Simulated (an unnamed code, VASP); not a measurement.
# TlBr: VASP beside the unnamed code

Aim: how closely do two programs agree when they are given the same cell, functional and k mesh? The cell is taken from a series of runs on this material, whose earlier steps may have relaxed, scaled, displaced or heated it; both programs get it as it stands.

Method: plane waves, with VASP 6.6.1 beside it; PBE0, in the unnamed code.

### Step 1. Starting point

The structure is cubic, space group Pm-3m (No. 221). The conventional cell has a = 3.980 Å, b = 3.980 Å, c = 3.980 Å, α = 90.00°, β = 90.00°, γ = 90.00°. Nearest to Tl lie 8 Br at 3.45 Å. Nearest to Br lie 8 Tl at 3.45 Å. Farther neighbours and most contacts between anions are not listed.

### Step 2. The unnamed code: single point, PBE0

The unnamed code runs on its PAW soft_1 files.

A single point takes one fixed geometry, so differences don't come from the geometry; what else differs is listed under the comparison.

Contents of input.yaml:

```yaml
crystal:
  lattice:
    - [3.98, 0.0, 0.0]
    - [0.0, 3.98, 0.0]
    - [0.0, 0.0, 3.98]
  atoms:
    - { symbol: Tl, position: [0.0, 0.0, 0.0] }
    - { symbol: Br, position: [0.5, 0.5, 0.5] }
kpoints:
  mp_grid: { grid: [4, 4, 4] }
  band_path:
    path: [[0.0, 0.0, 0.0], [0.0, 0.5, 0.0], [0.5, 0.5, 0.0], [0.5, 0.5, 0.5]]
    npoints: 1
hamiltonian:
  xc: pbe0
  pseudopotentials: { kind: paw, paw: { folder: soft_1 } }
scf:
  occupations: { method: fixed }
  n_extra_bands: 4
output:
  eigenvalues: true
```

On the command line:

```
$ dft run input.yaml --threads 24 --pin off --max-ram 82944MiB --backend cuda --events-out ev --progress --plain --runs-dir out --devices 1 --max-vram 78GiB
```

Numbers of over 12 decimals in the logs are rounded to 6 here.

Output:

```text
scf.n_extra_bands = 4 over 10 filled bands (N_el = 20.0): the run solves 14 bands
GPUs: using 1 of 1 available (devices: 1).
Engine: dft, aarch64-unknown-linux-gnu
Pseudopotentials: kind: paw
Pseudopotential: Tl, paw, valence charge 13, recommended cutoff 420 eV (normal), soft_1/Tl.paw
Pseudopotential: Br, paw, valence charge 7, recommended cutoff 420 eV (normal), soft_1/Br.paw
Functional definition: PBE0
  parameter a = 0.25
  parameter kappa = 0.804
  parameter beta = 0.066725
  exchange = (1 - a)*pbe_x(kappa = kappa, mu = beta*pi^2/3) + a*exact_x
  correlation = pbe_c(beta = beta)
davidson cushion auto → on  (no smearing: the cushion is to keep the highest requested band from converging to the state above it; pin scf.eigensolver.cushion to override)
device memory: the entry about to start is reckoned to put 0.5 GiB on a device that reports 182.5 GiB free (of which the cap on the GPU budget leaves the run 78.0 GiB)
GPU FFT provider: cuFFT
GPU libraries: cuBLAS 13.8.1, cuFFT 12.4.0, cuSOLVER 12.3.2
GPU matrix products: emulated (plane waves: as basis.precision tells), large ones in fixed point in workspaces of 1.00 GiB
Crystal: 2 atoms, lattice volume = 63.045 Å³
Basis set: ecut = 420 eV, 1237 PW (Γ)
Bands: 14, of which v1, the nominal top of the filled ones, is band 10 counted from 1 (9 counted from 0)
Symmetry: 48 space group operations
Space group: Pm-3m (ITA 221), of the structure as read, at distance tolerance 4.0e-5 Å
k-points: 10 of 64
Non-local potential: Tl, projectors of the file, l = 0: 2, l = 1: 2, l = 2: 2, l = 3: 1
Non-local potential: Br, projectors of the file, l = 0: 2, l = 1: 2, l = 2: 2
PAW form: soft (Blöchl's): semilocal exchange-correlation on the pseudo side does not see the compensation charge
PAW frozen core: Tl, regenerated for the run's functional, and the local potential with it (the file was generated under x = pbe(κ = 0.804, μ = 0.219515), c = pbe(β = 0.066725))
PAW frozen core: Br, regenerated for the run's functional, and the local potential with it (the file was generated under x = pbe(κ = 0.804, μ = 0.219515), c = pbe(β = 0.066725))
PAW one-centre angular grid: Tl, 590 points (default); XC on 64 Gauss nodes
PAW one-centre angular grid: Br, 110 points (default); XC on 64 Gauss nodes
Initial density: superposition of atomic densities (chi_scale 0.1, normalization cell, long waves kept (reshape's long-wave potential 0.00 eV rms))
Initial wavefunctions: pseudopotential atomic-orbital guess
GPU buffer pool allocated for 19683 grid points (all kernels)
GPU transforms: local potential and band sums: pruned to the plane-wave sphere, on 27×27×27
Functional: x = pbe(κ = 0.804, μ = 0.219515), c = pbe(β = 0.066725), warm-up for x = 0.75 pbe(κ = 0.804, μ = 0.219515) + 0.25 exact, c = pbe(β = 0.066725)
SCF iter   1: F=—  HF=-14231.548883 eV  |F-HF|=—  |Δ(HF+E_count)|=         —  Δρ=3.04e-2  dr2=1.09e0  ethr=1.00e-1  ⟨swp⟩=6.7  Hψ=426  notcnv=0
preconditioner: auto → none  [insulator: Δε(μ)=1.352 eV  Ē_g=13.596 eV  n_scr=18 (ndim 8)  ℏωp=20.9 eV  f_vac=0.000]
iter 2 solved again at ethr=3.96e-4 eV; its pass at ethr=5.44e-3 eV (dr2=7.92e-2 eV) is discarded
SCF iter   2: F=—  HF=-14231.187854 eV  |F-HF|=—  |Δ(HF+E_count)|=   3.61e-1  Δρ=9.33e-3  dr2=7.94e-2  ethr=3.96e-4  ⟨swp⟩=2.6  Hψ=769  notcnv=0
SCF iter   3: F=—  HF=-14231.164335 eV  |F-HF|=—  |Δ(HF+E_count)|=   2.35e-2  Δρ=3.78e-3  dr2=5.66e-3  ethr=3.96e-4  ⟨swp⟩=3.0  Hψ=358  notcnv=0
SCF iter   4: F=-14231.165462 eV  HF=-14231.165431 eV  |F-HF|=3.11e-5  |Δ(HF+E_count)|=   1.10e-3  Δρ=6.05e-4  dr2=2.25e-4  ethr=2.83e-5  ⟨swp⟩=4.0  Hψ=380  notcnv=0
SCF 1 stopped early in 4 iterations: F = -14231.165462 eV  dr2 = 2.25e-4
  greatest PAW one-centre occupation: 0.966 electrons in one spin orbital (limit 2), on the Tl atom at site 0 (counted from 0), in its partial waves of l = 2
device memory: the entry about to start is reckoned to put 1.2 GiB on a device that reports 182.5 GiB free (of which the cap on the GPU budget leaves the run 78.0 GiB)
GPU FFT provider: cuFFT
GPU libraries: cuBLAS 13.8.1, cuFFT 12.4.0, cuSOLVER 12.3.2
GPU matrix products: emulated (plane waves: as basis.precision tells), large ones in fixed point in workspaces of 1.00 GiB
Initial density: handed on by an earlier stage of this run
Initial wavefunctions: those handed on with the density
GPU buffer pool allocated for 19683 grid points (all kernels)
GPU transforms: local potential and band sums: pruned to the plane-wave sphere, on 27×27×27
Functional: x = 0.75 pbe(κ = 0.804, μ = 0.219515) + 0.25 exact, c = pbe(β = 0.066725)
Exchange kernel: α = 0.2500, full range, Wigner–Seitz truncation, v(0) = 8686.1835 eV·Å³, q-mesh 4×4×4, nearest image of the exchange supercell L = 15.92 Å, pair-density grid 18×18×18, without the augmentation charges, whose exchange is taken in its separable form by FFT convolution over the k-point mesh (sized by the pseudopotential files, 27×27×27 at the most), smooth part of the exact exchange by density-matrix convolution in up to 1.76 GiB of GPU memory as planned if the GPU has room (build and FFT work areas not counted)
Frozen-core exchange: fock
SCF iter   1: F=—  HF=-14233.377328 eV  |F-HF|=—  |Δ(HF+E_count)|=         —  Δρ=5.24e-3  dr2=1.96e-2  ethr=1.13e-5  ⟨swp⟩=6.1  Hψ=652  notcnv=0
preconditioner: auto → none  [insulator: Δε(μ)=3.199 eV  Ē_g=15.669 eV  n_scr=18 (ndim 8)  ℏωp=20.9 eV  f_vac=0.000]
SCF iter   2: F=—  HF=-14233.369686 eV  |F-HF|=—  |Δ(HF+E_count)|=   7.64e-3  Δρ=1.54e-3  dr2=1.85e-3  ethr=1.13e-5  ⟨swp⟩=3.1  Hψ=461  notcnv=0
SCF iter   3: F=—  HF=-14233.375824 eV  |F-HF|=—  |Δ(HF+E_count)|=   6.14e-3  Δρ=7.92e-4  dr2=5.47e-4  ethr=4.29e-6  ⟨swp⟩=3.6  Hψ=436  notcnv=0
SCF iter   4: F=—  HF=-14233.375622 eV  |F-HF|=—  |Δ(HF+E_count)|=   2.02e-4  Δρ=9.58e-5  dr2=2.70e-5  ethr=2.40e-6  ⟨swp⟩=2.6  Hψ=329  notcnv=0
SCF iter   5: F=—  HF=-14233.375709 eV  |F-HF|=—  |Δ(HF+E_count)|=   8.72e-5  Δρ=9.04e-5  dr2=9.57e-6  ethr=4.36e-8  ⟨swp⟩=3.4  Hψ=453  notcnv=0
SCF iter   6: F=-14233.375706 eV  HF=-14233.375706 eV  |F-HF|=5.85e-8  |Δ(HF+E_count)|=   3.35e-6  Δρ=8.49e-6  dr2=1.48e-6  ethr=4.08e-8  ⟨swp⟩=3.0  Hψ=377  notcnv=0
SCF 2 stopped early in 6 iterations: F = -14233.375706 eV  dr2 = 1.48e-6
  greatest PAW one-centre occupation: 0.968 electrons in one spin orbital (limit 2), on the Tl atom at site 0 (counted from 0), in its partial waves of l = 2
hybrid outer 1: dexx = +7.253e-3 eV, tail = 1.16e-5 eV
GPU FFT provider: cuFFT
GPU libraries: cuBLAS 13.8.1, cuFFT 12.4.0, cuSOLVER 12.3.2
GPU matrix products: emulated (plane waves: as basis.precision tells), large ones in fixed point in workspaces of 1.00 GiB
GPU buffer pool allocated for 19683 grid points (all kernels)
GPU transforms: local potential and band sums: pruned to the plane-wave sphere, on 27×27×27
Exchange kernel: α = 0.2500, full range, Wigner–Seitz truncation, v(0) = 8686.1835 eV·Å³, q-mesh 4×4×4, nearest image of the exchange supercell L = 15.92 Å, pair-density grid 18×18×18, without the augmentation charges, whose exchange is taken in its separable form by FFT convolution over the k-point mesh (sized by the pseudopotential files, 27×27×27 at the most), smooth part of the exact exchange by density-matrix convolution in up to 1.76 GiB of GPU memory as planned if the GPU has room (build and FFT work areas not counted)
Frozen-core exchange: fock
SCF iter   1: F=—  HF=-14233.375700 eV  |F-HF|=—  |Δ(HF+E_count)|=         —  Δρ=4.06e-5  dr2=9.60e-7  ethr=2.91e-7  ⟨swp⟩=3.0  Hψ=358  notcnv=0
preconditioner: auto → none  [insulator: Δε(μ)=3.182 eV  Ē_g=15.611 eV  n_scr=18 (ndim 8)  ℏωp=20.9 eV  f_vac=0.000]
iter 2 solved again at ethr=1.41e-10 eV; its pass at ethr=3.82e-9 eV (dr2=2.83e-8 eV) is discarded
SCF iter   2: F=-14233.375700 eV  HF=-14233.375700 eV  |F-HF|=2.34e-9  |Δ(HF+E_count)|=   1.62e-7  Δρ=1.01e-5  dr2=4.87e-8  ethr=1.41e-10  ⟨swp⟩=2.7  Hψ=775  notcnv=0
SCF 3 converged in 2 iterations: F = -14233.375700 eV  dr2 = 4.87e-8
hybrid outer 2: dexx = +1.633e-7 eV, tail = 1.05e-7 eV, Δε = 3.92e-3 eV (about 3.93e-4 eV left of the loop's levels)
device memory: the entry about to start is reckoned to put 0.3 GiB on a device that reports 181.7 GiB free (of which the cap on the GPU budget leaves the run 78.0 GiB)
NSCF: frozen V_eff on 4 k-points
hybrid SCF converged: 2 outer / 8 inner (+4 warm-up), last move |dexx| = 1.63e-7 eV, tail = 1.05e-7 eV
Stability not checked: this state was not tested for a lower state beside it, because the functional holds exact exchange (a hybrid, or Hartree-Fock), whose exchange loop this test does not read (fock_operator; see scf.lower_state_search)
Free energy (F): -14233.375700 eV
Frozen-core exchange: fock
Harris-Foulkes:  -14233.375700 eV  (|F-HF|=2.34e-9)
Internal energy: -14233.375700 eV  (E = F + TS)
E sigma→0 (E₀):  -14233.375700 eV
Fermi energy:    4.421199 eV
--- Per-component energies (eV) ---
  E_band       = -75.890246
  E_kinetic    = 396.574887
  E_local      = -1135.465775  (includes V_loc(G=0)·N_el)
  E_nonlocal   = 367.058489
  E_hartree    = 405.205964
  E_xc         = -294.754296
  E_vxc        = -179.811389  (∫ρ·V_xc dr)
  E_exx        = -49.255822  (= α·E_x^exact, valence–valence)
  E_paw        = -12539.984753  (= ΣΔE_a)
  E_vpaw       = -236.146927  (= ΣTr[D̂ρ^β])
  E_aug_tail   = -0.000046  (compensation charges beyond the density's cutoff)
  E_ewald      = -1382.950630
  E_core_change = 0.196281  (= ΣΔE_core)
  E_smearing   = -0.000000  (= −TS)
  E_closure    = -0.000000  (closes the sum)
  Σ components = -14233.375700   (vs F -14233.375700, Δ=0.00e0)
--- Band table (eV; the first three rows and the last of 10) ---
  k-point 0: bands = [... 6 lower, -0.4998, 2.7633, 2.7633, 2.7633, 12.9182, 12.9182, 13.4306, 13.4306]
  k-point 1: bands = [... 6 lower, -1.1241, 3.0208, 3.0208, 3.3456, 9.9783, 12.5918, 12.5918, 13.3212]
  k-point 2: bands = [... 6 lower, -1.6898, 3.3077, 3.3077, 4.4212, 7.6038, 11.7908, 11.7908, 13.9888]
  k-point 9: bands = [... 6 lower, 1.6522, 2.0669, 2.0669, 2.0669, 7.8897, 7.8897, 7.8897, 19.1028]
```

It took 3.5 s on 1 × NVIDIA GB200 (shared by up to 2 runs) with 24 threads of Arm Neoverse V2, shared host; peak memory 1.2 GiB.

### Step 3. VASP: single point, PBE0

The same cell, functional and mesh now go to VASP, with its own data sets.

Lines of VASP's logs that name or quote its potential files are left out.

The run reads the wave functions of an earlier VASP run, which isn't shown here.

Contents of INCAR:

```
SYSTEM = TlBr
PREC = Accurate
ENCUT = 400
EDIFF = 1E-06
NELM = 100
ISMEAR = 0
SIGMA = 0.01
LREAL = .FALSE.
ALGO = Normal
LHFCALC = .TRUE.
AEXX = 0.25
GGA = PE
LASPH = .TRUE.
NBANDS = 16
PRECFOCK = Fast
LORBIT = 11
LWAVE = .FALSE.
LCHARG = .FALSE.
KPAR = 8
ISIF = 2
```

Contents of POSCAR:

```
TlBr
1.0
    3.9800000000      0.0000000000      0.0000000000
    0.0000000000      3.9800000000      0.0000000000
    0.0000000000      0.0000000000      3.9800000000
Tl Br
1 1
Direct
    0.0000000000      0.0000000000      0.0000000000
    0.5000000000      0.5000000000      0.5000000000
```

Contents of KPOINTS:

```
Automatic mesh
0
Gamma
4 4 4
0 0 0
```

PAW data sets: Tl_d and Br (PBE family, release 64).

On the command line:

```
$ mpirun -np 8 vasp_std
```

Output:

```text
[banner, memory and clock lines left out]
running    8 mpi-ranks, on    1 nodes
 distrk:  each k-point on    1 cores,    8 groups
 distr:  one band on    1 cores,    1 groups

 POSCAR found type information on POSCAR TlBr
 POSCAR found :  2 types and       2 ions
|                                                                             |
|           W    W    AA    RRRRR   N    N  II  N    N   GGGG   !!!           |
|           W    W   A  A   R    R  NN   N  II  NN   N  G    G  !!!           |
|           W    W  A    A  R    R  N N  N  II  N N  N  G       !!!           |
|           W WW W  AAAAAA  RRRRR   N  N N  II  N  N N  G  GGG   !            |
|           WW  WW  A    A  R   R   N   NN  II  N   NN  G    G                |
|           W    W  A    A  R    R  N    N  II  N    N   GGGG   !!!           |
|                                                                             |
|     For optimal performance we recommend to set                             |
|       NCORE = 2 up to number-of-cores-per-socket                            |
|     NCORE specifies how many cores store one orbital (NPAR=cpu/NCORE).      |
|     This setting can greatly improve the performance of VASP for DFT.       |
|     The default, NCORE=1 might be grossly inefficient on modern             |
|     multi-core architectures or massively parallel machines. Do your        |
|     Unfortunately you need to use the default for GW and RPA                |
|     calculations (for HF NCORE is supported but not extensively tested      |
|     yet).                                                                   |
|                                                                             |

 LDA part: xc-table for (Slater+PW92), standard interpolation
 found WAVECAR, reading the header
 POSCAR, INCAR and KPOINTS ok, starting setup
 FFT: planning ... GRIDC
 FFT: planning ... GRID_SOFT
 FFT: planning ... GRID
 reading WAVECAR
 the WAVECAR file was read successfully
 initial charge from wavefunction
 entering main loop
       N       E                     dE             d eps       ncg     rms          rms(c)
DAV:   1    -0.724909786909E+01   -0.72491E+01   -0.31876E-01   320   0.422E+00    0.798E-01
DAV:   2    -0.725432116857E+01   -0.52233E-02   -0.32429E-02   344   0.845E-01    0.477E-01
DAV:   3    -0.725292177108E+01    0.13994E-02   -0.23884E-03   392   0.351E-01    0.250E-01
DAV:   4    -0.725260644438E+01    0.31533E-03   -0.65475E-04   352   0.170E-01    0.141E-01
DAV:   5    -0.725255120059E+01    0.55244E-04   -0.13577E-04   352   0.724E-02    0.867E-02
DAV:   6    -0.725252710133E+01    0.24099E-04   -0.15122E-05   360   0.282E-02    0.499E-02
DAV:   7    -0.725251739710E+01    0.97042E-05   -0.51246E-06   344   0.161E-02    0.275E-02
DAV:   8    -0.725251426493E+01    0.31322E-05   -0.20208E-06   336   0.962E-03    0.151E-02
DAV:   9    -0.725251338745E+01    0.87748E-06   -0.67856E-07   184   0.581E-03
   1 F= -.72525134E+01 E0= -.72525134E+01  d E =-.105778E-43
```

From OUTCAR (step 3):

```text
ion  position               nearest neighbor table
   1  0.000  0.000  0.000-   2 3.45   2 3.45   2 3.45   2 3.45   2 3.45   2 3.45   2 3.45   2 3.45

  LATTYP: Found a simple cubic cell.
 ALAT       =     3.9800000000

 Subroutine GETGRP returns: Found 48 space group operations
 (whereof 48 operations were pure point group operations)

The static configuration has the point symmetry O_h .

 Found     10 irreducible k-points:

   k-points           NKPTS =     10   k-points in BZ     NKDIM =     64   number of bands    NBANDS=     16

   dimension x,y,z NGX =    28 NGY =   28 NGZ =   28
   dimension x,y,z NGXF=    56 NGYF=   56 NGZF=   56

   ENCUT  =  400.0 eV  29.40 Ry    5.42 a.u.   6.49  6.49  6.49*2*pi/ulx,y,z

   NELECT =      20.0000    total number of electrons

 k-points in reciprocal lattice and weights: Automatic mesh
   0.00000000  0.00000000  0.00000000       0.016
   0.25000000  0.00000000  0.00000000       0.094
   0.50000000  0.00000000  0.00000000       0.047
   0.25000000  0.25000000  0.00000000       0.188
   0.50000000  0.25000000  0.00000000       0.188
   0.50000000  0.50000000  0.00000000       0.047
   0.25000000  0.25000000  0.25000000       0.125
   0.50000000  0.25000000  0.25000000       0.188
   0.50000000  0.50000000  0.25000000       0.094
   0.50000000  0.50000000  0.50000000       0.016

  exchange ACFDT corr.  =         0.00000000  see jH, gK, PRB 81, 115126

 average (electrostatic) potential at core
       1 -79.7081       2 -57.8875

 E-fermi :   1.6217

 k-point     1 :       0.0000    0.0000    0.0000
  band No.  band energies     occupation
    ...
      6      -9.7940      2.00000
      7      -3.3718      2.00000
      8      -0.1223      2.00000
      9      -0.1223      2.00000
     10      -0.1223      2.00000
     11      10.0573      0.00000
     12      10.0573      0.00000
     13      10.5607      0.00000
     14      10.5607      0.00000
     15      10.5607      0.00000
    ...

 k-point     2 :       0.2500    0.0000    0.0000
  band No.  band energies     occupation
    ...
      6      -9.7912      2.00000
      7      -3.9968      2.00000
      8       0.1323      2.00000
      9       0.1323      2.00000
     10       0.4575      2.00000
     11       7.1131      0.00000
     12       9.7268      0.00000
     13       9.7268      0.00000
     14      10.4601      0.00000
     15      12.7880      0.00000
    ...

 k-point     3 :       0.5000    0.0000    0.0000
  band No.  band energies     occupation
    ...
      6      -9.7885      2.00000
      7      -4.5600      2.00000
      8       0.4156      2.00000
      9       0.4156      2.00000
     10       1.5253      2.00000
     11       4.7480      0.00000
     12       8.9312      0.00000
     13       8.9312      0.00000
     14      11.1282      0.00000
     15      13.5776      0.00000
    ...

  Total        0.2839873      0.2839873      0.2839873      0.0000000      0.0000000     -0.0000000
  in kB        7.2170601      7.2170601      7.2170601      0.0000000      0.0000000     -0.0000000
  external PRESSURE =       7.2170601 kB  Pullay stress =       0.0000000 kB

  energy-cutoff  :      400.00
  volume of cell :       63.04
      direct lattice vectors                 reciprocal lattice vectors
     3.980000000  0.000000000  0.000000000     0.251256281  0.000000000  0.000000000
     0.000000000  3.980000000  0.000000000     0.000000000  0.251256281  0.000000000
     0.000000000  0.000000000  3.980000000     0.000000000  0.000000000  0.251256281

 POSITION                                       TOTAL-FORCE (eV/Angst)
 -----------------------------------------------------------------------------------
      0.00000      0.00000      0.00000         0.000000      0.000000      0.000000
      1.99000      1.99000      1.99000         0.000000      0.000000      0.000000
 -----------------------------------------------------------------------------------
    total drift:                                0.000000      0.000000      0.000000

  FREE ENERGIE OF THE ION-ELECTRON SYSTEM (eV)
  ---------------------------------------------------
  free  energy   TOTEN  =        -7.2525133874 eV

  energy  without entropy=       -7.2525133874  energy(sigma->0) =       -7.25251339

 total charge
# of ion       s       p       d       tot
------------------------------------------
    1        1.340   0.109   9.686  11.135
    2        1.605   3.274   0.006   4.885
--------------------------------------------------
tot          2.945   3.383   9.692  16.021

[... 3 further parts left out ...]
```

The k-mesh is coarse for unscreened exact exchange, which converges slowly with it.

### Step 4. Comparison

Known differences besides the potentials themselves: exact exchange at q = 0 is treated differently, which shows on coarse meshes; VASP keeps PBE cores, the unnamed code makes them for the functional; fixed occupations in the unnamed code, narrow Gaussian smearing in VASP; the cutoff is 420 eV in the unnamed code and 400 eV in VASP; VASP takes a coarser grid for exact exchange (PRECFOCK = Fast). Total energies have different zeros and are not compared.

Both answers:

| quantity | unnamed code | VASP | difference |
| --- | --- | --- | --- |
| gap on the k mesh (eV) | 3.183 | 3.223 | -0.040 |

A gap on the mesh is an upper bound, since the band edges may lie between its points; neither run holds spin-orbit coupling, which can move the band edges of a compound of Tl.

### Step 5. What came out

| Quantity | Value |
| --- | --- |
| difference in gap on the k mesh (single point, PBE0) | -0.040 eV |

The difference in gap on the k mesh is -0.040 eV (single point, PBE0), within the 0.08 eV picked in this series as the mark of a large difference. How closely two codes agree says nothing of how well the functional describes the real material.

[Lines on the potential files, build, host, timing and source positions are cut from VASP's logs without a mark.]

[Logs are printed without paths, hosts, clocks, repeated set-up lines and the standing remarks that a program may print on its own settings, such as how far it seeks lower states.]

[Hosts, paths, dates, database ids (printed as entryN), source tags and the programs' standing remarks are cut or masked in the printed files.]

[VASP runs that did not converge can be left out without a line of their own.]
